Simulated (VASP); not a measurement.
A VASP 6.6.1 single-point calculation on BaScO2F

INCAR

```
METAGGA = RSCAN
NBANDS = 28
LASPH = .TRUE.
PREC = Accurate
ENCUT = 520
ISIF = 2
LCHARG = .FALSE.
SIGMA = 0.02
ALGO = All
IBRION = -1
NSW = 0
LREAL = .FALSE.
EDIFF = 1E-7
ISMEAR = -1
LWAVE = .FALSE.
NELM = 120
```

KPOINTS

```
KPOINTS created by Atomic Simulation Environment
0
Gamma
6 6 6
0 0 0
```

POSCAR

```
Ba Sc O  F
 1.0000000000000000
     4.1635583613192075   -0.0000000000000000    0.0000000000000000
    -0.0000000000000000    4.1635583613192075    0.0000000000000000
     0.0000000000000000    0.0000000000000000    4.1612342150243942
 Ba  Sc  O   F
   1   1   2   1
Cartesian
  2.0817791806596038  2.0817791806596038  2.0806171075121971
  0.0000000000000000 -0.0000000000000000  0.0000000000000000
  2.0817791806596038 -0.0000000000000000  0.0000000000000000
 -0.0000000000000000  2.0817791806596038  0.0000000000000000
  0.0000000000000000 -0.0000000000000000  2.0806171075121971
```

The recommended PBE PAW datasets give the neutral cell 40 valence electrons.

Command

```
mpirun -np 1 vasp_std
```

Question: How does this run end, and what does it give?

Answer: It converged. Results: gap between bands v and c on the k mesh 3.55 eV; least direct gap on the k mesh 3.94 eV; pressure 0.8 GPa. Band v is the last that the valence electrons fill when counted band by band, and c is the next.

OSZICAR

```
N       E                     dE             d eps       ncg     rms           ort
DAV:   1     0.411455541765E+03    0.41146E+03   -0.20729E+04  1120   0.158E+03
DAV:   2    -0.644481122047E+02   -0.47590E+03   -0.46082E+03  1120   0.455E+02
DAV:   3    -0.116253173120E+03   -0.51805E+02   -0.50258E+02  1120   0.150E+02
DAV:   4    -0.118359094881E+03   -0.21059E+01   -0.20973E+01  1120   0.300E+01
DAV:   5    -0.118391087968E+03   -0.31993E-01   -0.31952E-01  1120   0.303E+00
SDA:   6    -0.873103462074E+02    0.31081E+02   -0.31952E-01  1120   0.758E+02   0.000E+00
CGA:   7    -0.978914348883E+02   -0.10581E+02   -0.10373E+02  1120   0.837E+01  -0.855E-01
CGA:   8    -0.991652066854E+02   -0.12738E+01   -0.12743E+01  1120   0.208E+01   0.150E-01
CGA:   9    -0.996369982007E+02   -0.47179E+00   -0.47277E+00  1120   0.221E+01  -0.204E-01
CGA:  10    -0.999327382793E+02   -0.29574E+00   -0.28858E+00  1120   0.589E+00   0.766E-03
...
CGA:  23    -0.100074687626E+03   -0.44985E-05   -0.45614E-05  1120   0.776E-05  -0.771E-06
CGA:  24    -0.100074689520E+03   -0.18942E-05   -0.18824E-05  1120   0.336E-05   0.749E-06
CGA:  25    -0.100074690767E+03   -0.12469E-05   -0.12653E-05  1120   0.182E-05  -0.181E-06
CGA:  26    -0.100074691279E+03   -0.51150E-06   -0.51440E-06  1120   0.773E-06  -0.537E-07
CGA:  27    -0.100074691463E+03   -0.18415E-06   -0.18575E-06  1120   0.404E-06   0.189E-06
CGA:  28    -0.100074691611E+03   -0.14857E-06   -0.14569E-06  1120   0.190E-06   0.826E-07
SDA:  29    -0.100074691657E+03   -0.45631E-07   -0.17020E-06  1120   0.525E-06  -0.255E-06
CGA:  30    -0.100074691758E+03   -0.10126E-06   -0.11306E-06  1120   0.107E-06   0.128E-06
CGA:  31    -0.100074691810E+03   -0.51371E-07   -0.52183E-07  1120   0.487E-07  -0.940E-08
   1 F= -.10007469E+03 E0= -.10007469E+03  d E =-.130535E-11
```

On sound settings PBE gives a gap of 3.07 eV on its mesh and a pressure of 4.0 GPa for the intended cell.

Time and hardware: the VASP run behind this (5 atoms in its input) took 5.5 min on one MPI rank of Intel Xeon Platinum 8488C. The host was shared with other jobs, which can slow a run.
